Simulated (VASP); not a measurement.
# Hf6SnO16 (a cell with a defect) in VASP: further runs, part 2 of 3

VASP 6.6.1.

### Step 3. Single point, PBE0

POSCAR

```
Hf6SnO16
1.0
   -0.8929106200      5.2124939800      5.2775973300
    4.2687115500      0.0000000000      5.2725637200
    5.1616221700      5.2124939800     -0.0050336100
Hf Sn O
6 1 16
Direct
    0.4495016100      0.2541591000      0.0437723900
    0.9353375900      0.7810124100      0.5118771400
    0.0141585900      0.7748798900      0.9443571000
    0.0883005300      0.2188254100      0.4917094900
    0.5513733600      0.7474782000      0.9449002900
    0.9808365100      0.2303960500      0.0590097400
    0.5478253400      0.5087192200      0.5145474100
    0.1231379600      0.8416645000      0.6168788000
    0.6619715000      0.3504763600      0.0619415200
    0.1028803400      0.4160666500      0.1324504900
    0.6255440000      0.9000206300      0.6423512500
    0.3432810700      0.6460689800      0.9248949600
    0.8864131200      0.1609009500      0.3872775300
    0.3879855100      0.0827627300      0.3448982200
    0.9033711000      0.5849288900      0.8573525600
    0.2954271600      0.0042793000      0.0610372900
    0.7935972400      0.4923024700      0.5672707400
    0.0683357400      0.1159441400      0.8024993000
    0.6226755200      0.6556364600      0.2253352900
    0.1725467600      0.4936660700      0.4476076600
    0.7093937100      1.0022649300      0.9228969700
    0.3903365600      0.3394586800      0.7494488000
    0.9340417300      0.8857922300      0.1996154500
```

INCAR.step1

```
SYSTEM = Hf6SnO16
ALGO = Normal
EDIFF = 1E-5
ENCUT = 520
GGA = PE
GGA_COMPAT = .FALSE.
ISIF = 2
ISMEAR = -1
LASPH = .TRUE.
LCHARG = .FALSE.
LREAL = .FALSE.
LWAVE = .TRUE.
NBANDS = 102
NELECT = 174.0
NELM = 120
PREC = Accurate
SIGMA = 0.01
```

INCAR.step2

```
SYSTEM = Hf6SnO16
AEXX = 0.25
ALGO = Normal
EDIFF = 1E-6
ENCUT = 520
GGA = PE
GGA_COMPAT = .FALSE.
ISIF = 2
ISMEAR = -1
ISTART = 1
LASPH = .TRUE.
LCHARG = .FALSE.
LHFCALC = .TRUE.
LREAL = .FALSE.
LWAVE = .FALSE.
NBANDS = 102
NELECT = 174.0
NELM = 120
PREC = Accurate
PRECFOCK = Fast
SIGMA = 0.01
```

KPOINTS

```
k-points
0
G
  1 1 1
  0 0 0
```

Potentials or basis: VASP PAW PBE potentials, release 64 (Hf_pv, Sn_d, O).

Run with:

```sh
$ cat potpaw_PBE.64/Hf_pv/POTCAR potpaw_PBE.64/Sn_d/POTCAR potpaw_PBE.64/O/POTCAR > POTCAR
$ cp INCAR.step1 INCAR
$ mpirun -np 1 vasp_gam > vasp.out
$ cp INCAR.step2 INCAR
$ mpirun -np 1 vasp_gam > vasp.out
```

OUTCAR:

```text
SYSTEM = Hf6SnO16
   AEXX = 0.25
   EDIFF = 1E-6
   ENCUT = 520
   GGA = PE
   ISIF = 2
   ISMEAR = -1
   ISTART = 1
   LASPH = .TRUE.
   LHFCALC = .TRUE.
   LREAL = .FALSE.
   NELECT = 174.0
   NELM = 120
   PREC = Accurate
   PRECFOCK = Fast

 ion  position               nearest neighbor table
   1  0.450  0.254  0.044-  14 1.96   9 2.05  21 2.06  22 2.15  10 2.21  12 2.23  16 2.40   4 3.28
[... 356 lines left out ...]
  -------------------------------------------------------------------------------------
  Total       14.8655831     26.4519204     20.1425327      5.9171417     -4.2154694     -1.7031775
  in kB       83.8814960    149.2593088    113.6575519     33.3884447    -23.7864790     -9.6104588
  external PRESSURE =     115.5994522 kB  Pullay stress =       0.0000000 kB

 VOLUME and BASIS-vectors are now :
 -----------------------------------------------------------------------------
  energy-cutoff  :      520.00
  volume of cell :      283.94
      direct lattice vectors                 reciprocal lattice vectors
    -0.892910620  5.212493980  5.277597330    -0.096792351  0.095923372  0.078363895
     4.268711550  0.000000000  5.272563720     0.096977163 -0.095923372  0.111147536
     5.161622170  5.212493980 -0.005033610     0.096792351  0.095923372 -0.078363895

 POSITION                                       TOTAL-FORCE (eV/Angst)
 -----------------------------------------------------------------------------------
      0.90950      2.57119      3.71214        -0.058810      0.045944     -0.151503
      5.14086      7.54360      9.05170         0.023608     -0.042713     -0.076992
      8.16951      4.99626      4.15557         0.067209     -0.030000      0.147184
      3.39328      3.02330      1.61731         0.020373      0.125902      0.157609
      7.57566      7.79932      6.84630         0.016757     -0.008851      0.084324
      0.41228      5.42019      6.39094        -0.148107      0.004507     -0.088478
[... 15 lines left out ...]
      4.96889      5.94112      3.84608         0.073498      0.165182      0.611781
      3.97752      5.90918      9.59889        -0.054150      0.076272      0.172182
 -----------------------------------------------------------------------------------
    total drift:                                0.002277      0.002362     -0.001048

  FREE ENERGIE OF THE ION-ELECTRON SYSTEM (eV)
  ---------------------------------------------------
  free  energy   TOTEN  =      -255.9822166053 eV

  energy  without entropy=     -255.9822166053  energy(sigma->0) =     -255.98221661
```

OUTCAR.step1:

```text
SYSTEM = Hf6SnO16
   EDIFF = 1E-5
   ENCUT = 520
   GGA = PE
   ISIF = 2
   ISMEAR = -1
   LASPH = .TRUE.
   LREAL = .FALSE.
[... 375 lines left out ...]
      0.41228      5.42019      6.39094        -0.029048      0.017396     -0.028018
[... 15 lines left out ...]
      4.96889      5.94112      3.84608         0.115092      0.142651     -0.106852
      3.97752      5.90918      9.59889        -0.026575      0.016304      0.051279
 -----------------------------------------------------------------------------------
    total drift:                                0.000128     -0.000841      0.000268

  FREE ENERGIE OF THE ION-ELECTRON SYSTEM (eV)
  ---------------------------------------------------
  free  energy   TOTEN  =      -193.0099212953 eV

  energy  without entropy=     -193.0099212953  energy(sigma->0) =     -193.00992130
```

Wall time 4.5 min (1 thread of Intel Xeon (Emerald Rapids), shared host); peak memory 0.46 GiB.

Results:

* Free energy: -255.9822 eV
* Largest force: 0.638 eV/Å

Forces in eV/Å, atoms in the order of the input:
```
Hf  -0.059  0.046 -0.152
Hf   0.024 -0.043 -0.077
Hf   0.067 -0.030  0.147
Hf   0.020  0.126  0.158
Hf   0.017 -0.009  0.084
Hf  -0.148  0.005 -0.088
Sn  -0.195  0.179  0.160
O    0.212 -0.150 -0.143
O   -0.003 -0.126  0.094
O   -0.140 -0.056 -0.011
O   -0.125  0.581 -0.089
O   -0.013  0.129 -0.046
O   -0.191  0.114  0.117
O    0.192 -0.555  0.081
O    0.152  0.013  0.016
O   -0.045 -0.059  0.062
O   -0.216 -0.206 -0.192
O    0.025 -0.120 -0.164
O    0.106  0.028 -0.412
O    0.246 -0.226 -0.247
O    0.058  0.117 -0.082
O    0.073  0.165  0.612
O   -0.054  0.076  0.172
```

Levels at points of the mesh, in eV from the Fermi level:
```tsv
k point	band 84	band 85	band 86	band 87	band 88	band 89	band 90	band 91
(0.00, 0.00, 0.00)	-0.85	-0.67	-0.53	-0.35	4.54	6.33	6.92	7.23
```

Caveat: the k points lie up to 1.11 Å⁻¹ apart, too coarse for converged energies, forces and pressures; the cell carries a net charge on a neutralising background, which shifts energy and pressure; the cell is charged against a uniform background, so pressure and absolute levels hang on convention; the PAW data sets were made with another functional, which shifts forces and pressure a little; spin-orbit coupling is left out, which moves the levels of the heavy elements.

### Step 4. Single point, PBE0

POSCAR

```
Hf6SnO16
1.0
   -0.8929106200      5.2124939800      5.2775973300
    4.2687115500      0.0000000000      5.2725637200
    5.1616221700      5.2124939800     -0.0050336100
Hf Sn O
6 1 16
Direct
    0.4494944500      0.2590608900      0.0194347400
    0.9289402400      0.7685963200      0.5021921300
    0.0261723100      0.7716416300      0.9300266300
    0.0630091700      0.2368491500      0.4816035100
    0.5587937900      0.7265565000      0.9764597100
    0.9901363800      0.2263191300      0.0456635200
    0.5063537700      0.2928111600      0.4668434900
    0.0846159400      0.8749681500      0.6096509600
    0.6765950100      0.3325651500      0.0451760000
    0.1008185600      0.4126963200      0.1343888700
    0.6124496000      0.9305206700      0.6480707800
    0.3394029900      0.6513214700      0.9459913400
    0.8583819300      0.1689591800      0.3717307600
    0.3932380000      0.1329917800      0.3507710900
    0.9005932400      0.5825501200      0.8641319700
    0.2988586800      0.0156773800      0.0691710100
    0.8239748400      0.5122576700      0.5483414400
    0.0760087000      0.1106342400      0.7963294200
    0.5531418900      0.5964120400      0.2782893700
    0.1913592700      0.4759757900      0.4736893000
    0.7045309900      0.9639580500      0.9615954100
    0.4269949900      0.3732422000      0.7269642700
    0.9499392600      0.8732586200      0.1937765500
```

INCAR.step1

```
ALGO = Normal ; EDIFF = 1E-5
ENCUT = 520 ; GGA = PE
GGA_COMPAT = False ; ISIF = 2
ISMEAR = -1 ; LASPH = True
LCHARG = False ; LREAL = False
LWAVE = True ; NBANDS = 102
NELECT = 174.0 ; NELM = 120
PREC = Accurate ; SIGMA = 0.01
```

INCAR.step2

```
AEXX = 0.25 ; ALGO = Normal
EDIFF = 1E-6 ; ENCUT = 520
GGA = PE ; GGA_COMPAT = False
ISIF = 2 ; ISMEAR = -1
ISTART = 1 ; LASPH = True
LCHARG = False ; LHFCALC = True
LREAL = False ; LWAVE = False
NBANDS = 102 ; NELECT = 174.0
NELM = 120 ; PREC = Accurate
PRECFOCK = Fast ; SIGMA = 0.01
```

KPOINTS

```
k-points
0
Gamma
  1 1 1
```

Potentials or basis: VASP PAW PBE potentials, release 64 (Hf_pv, Sn_d, O).

Run with:

```sh
$ cat potpaw_PBE.64/Hf_pv/POTCAR potpaw_PBE.64/Sn_d/POTCAR potpaw_PBE.64/O/POTCAR > POTCAR
$ cp INCAR.step1 INCAR
$ mpirun -np 1 vasp_gam > vasp.out
$ cp INCAR.step2 INCAR
$ mpirun -np 1 vasp_gam > vasp.out
```

OUTCAR:

```text
AEXX = 0.25
   EDIFF = 1E-6
   ENCUT = 520
   GGA = PE
   ISIF = 2
   ISMEAR = -1
   ISTART = 1
   LASPH = True
   LHFCALC = True
   LREAL = False
   NELECT = 174.0
   NELM = 120
   PREC = Accurate
   PRECFOCK = Fast

 ion  position               nearest neighbor table
   1  0.449  0.259  0.019-  22 1.98  21 2.07   9 2.08  14 2.12  10 2.23  16 2.24  12 2.25   4 3.43
                             3 3.43   5 3.44   6 3.47   5 3.49   7 3.59   7 3.81
   2  0.929  0.769  0.502-  23 2.01  20 2.04  17 2.08  11 2.11   8 2.13  13 2.31  15 2.35   4 3.31
                             5 3.43   7 3.45   6 3.46   3 3.51   4 3.69
   3  0.026  0.772  0.930-   8 2.05  21 2.09  23 2.11  12 2.12  10 2.16  15 2.20  18 2.21   6 3.41
                             4 3.43   1 3.43   2 3.51   5 3.51   6 3.53
   4  0.063  0.237  0.482-  17 1.96  18 2.10  14 2.12   8 2.16  20 2.21  10 2.24  13 2.28   2 3.31
                             3 3.43   1 3.43   7 3.46   6 3.49   2 3.69
   5  0.559  0.727  0.976-  19 1.98  12 2.05  16 2.14  11 2.16  15 2.18   9 2.26  21 2.28   6 3.41
                             2 3.43   1 3.44   1 3.49   7 3.51   3 3.51
   6  0.990  0.226  0.046-  18 2.05  16 2.09   9 2.10  15 2.10  13 2.11  10 2.21  23 2.26   5 3.41
                             3 3.41   2 3.46   1 3.47   4 3.49   3 3.53   7 3.65
[... 244 lines left out ...]
      5     -30.1542      2.00000
      6     -30.0135      2.00000
[... 91 lines left out ...]
     98       9.5717      0.00000
     99       9.7646      0.00000
 [bands above 99 left out]

------------------------ aborting loop because EDIFF is reached ----------------------------------------

  FORCE on cell =-STRESS in cart. coord.  units (eV):
  Direction    XX          YY          ZZ          XY          YZ          ZX
  --------------------------------------------------------------------------------------
  -------------------------------------------------------------------------------------
  Total       20.4823737     21.8368875     16.2626239      0.9843526     -2.3455743     -2.5264508
  in kB      115.5751602    123.2182270     91.7645286      5.5543716    -13.2352886    -14.2559139
  external PRESSURE =     110.1859719 kB  Pullay stress =       0.0000000 kB

 VOLUME and BASIS-vectors are now :
 -----------------------------------------------------------------------------
  energy-cutoff  :      520.00
  volume of cell :      283.94
      direct lattice vectors                 reciprocal lattice vectors
    -0.892910620  5.212493980  5.277597330    -0.096792351  0.095923372  0.078363895
     4.268711550  0.000000000  5.272563720     0.096977163 -0.095923372  0.111147536
     5.161622170  5.212493980 -0.005033610     0.096792351  0.095923372 -0.078363895

 POSITION                                       TOTAL-FORCE (eV/Angst)
 -----------------------------------------------------------------------------------
      0.80481      2.44429      3.73807        -0.129340     -0.019349      0.035674
      5.04358      7.45977      8.95252        -0.167081      0.038923     -0.219858
      8.07099      4.98418      4.20198         0.123748     -0.016851      0.171927
      3.44063      2.83879      1.57892         0.296348      0.097560      0.155837
      7.64262      8.00250      6.77499         0.177076      0.067195     -0.070234
      0.31769      5.39910      6.41859        -0.098256     -0.061818     -0.205785
[... 15 lines left out ...]
      4.96431      6.01501      4.21779        -0.100642      0.267555     -0.238165
      3.87968      5.96161      9.61673         0.023533      0.106464      0.153878
 -----------------------------------------------------------------------------------
    total drift:                               -0.000397     -0.003215      0.000804

  FREE ENERGIE OF THE ION-ELECTRON SYSTEM (eV)
  ---------------------------------------------------
  free  energy   TOTEN  =      -257.8429252218 eV

  energy  without entropy=     -257.8429252218  energy(sigma->0) =     -257.84292522
```

OSZICAR.step1:

```text
N       E                     dE             d eps       ncg     rms          rms(c)
DAV:   1     0.288477474743E+04    0.28848E+04   -0.99394E+04   212   0.205E+03
DAV:   2     0.252136229518E+03   -0.26326E+04   -0.25001E+04   260   0.643E+02
DAV:   3    -0.208263360983E+03   -0.46040E+03   -0.44621E+03   234   0.216E+02
DAV:   4    -0.237040272203E+03   -0.28777E+02   -0.28551E+02   256   0.609E+01
DAV:   5    -0.237817351857E+03   -0.77708E+00   -0.77453E+00   256   0.103E+01    0.140E+02
DAV:   6    -0.194629856636E+03    0.43187E+02   -0.24253E+02   272   0.675E+01    0.120E+02
DAV:   7    -0.194719648444E+03   -0.89792E-01   -0.15638E+01   232   0.140E+01    0.710E+01
DAV:   8    -0.194772754068E+03   -0.53106E-01   -0.15261E+00   248   0.550E+00    0.146E+01
DAV:   9    -0.194676481666E+03    0.96272E-01   -0.63382E-01   248   0.308E+00    0.336E+00
DAV:  10    -0.194676847006E+03   -0.36534E-03   -0.53814E-02   248   0.903E-01    0.145E+00
DAV:  11    -0.194676270147E+03    0.57686E-03   -0.11035E-02   256   0.473E-01    0.553E-01
DAV:  12    -0.194676759809E+03   -0.48966E-03   -0.23137E-03   256   0.180E-01    0.189E-01
DAV:  13    -0.194676852794E+03   -0.92984E-04   -0.39090E-04   264   0.803E-02    0.767E-02
DAV:  14    -0.194676923177E+03   -0.70384E-04   -0.81348E-05   216   0.358E-02    0.148E-02
DAV:  15    -0.194676930310E+03   -0.71327E-05   -0.11039E-05   168   0.153E-02
   1 F= -.19467693E+03 E0= -.19467693E+03  d E =-.456544E-13
```

Run time: 5.8 min. Hardware: 1 thread of Intel Xeon 8481C, shared host; peak memory 0.45 GiB.

What came out:

| Item | Value |
| --- | --- |
| Free energy | -257.8429 eV |
| Largest force | 0.598 eV/Å |

Forces on the atoms (eV/Å):
```
Hf  -0.129 -0.019  0.036
Hf  -0.167  0.039 -0.220
Hf   0.124 -0.017  0.172
Hf   0.296  0.098  0.156
Hf   0.177  0.067 -0.070
Hf  -0.098 -0.062 -0.206
Sn   0.265 -0.016  0.038
O    0.276 -0.114 -0.142
O    0.071 -0.052  0.064
O   -0.156 -0.024 -0.016
O   -0.052  0.148  0.222
O    0.006  0.142 -0.089
O   -0.168 -0.044  0.012
O    0.194 -0.278  0.252
O    0.156  0.078 -0.040
O   -0.027 -0.155  0.204
O   -0.322  0.316  0.341
O    0.102 -0.085 -0.157
O   -0.472 -0.279 -0.239
O    0.016 -0.098 -0.132
O   -0.014 -0.019 -0.101
O   -0.101  0.268 -0.238
O    0.024  0.106  0.154
```

Levels at points of the mesh, in eV from the Fermi level:
| k point | band 83 | band 84 | band 85 | band 86 | band 87 | band 88 | band 89 | band 90 | band 91 | band 92 |
| --- | --- | --- | --- | --- | --- | --- | --- | --- | --- | --- |
| (0.00, 0.00, 0.00) | -0.74 | -0.67 | -0.64 | -0.39 | -0.31 | 5.58 | 6.70 | 6.86 | 7.09 | 7.29 |

Caveat: the k points lie up to 1.11 Å⁻¹ apart, too coarse for converged energies, forces and pressures; the cell carries a net charge on a neutralising background, which shifts energy and pressure; the cell is charged against a uniform background, so pressure and absolute levels hang on convention; the PAW data sets were made with another functional, which shifts forces and pressure a little; spin-orbit coupling is left out, which moves the levels of the heavy elements.

[end of part 2 of 3]
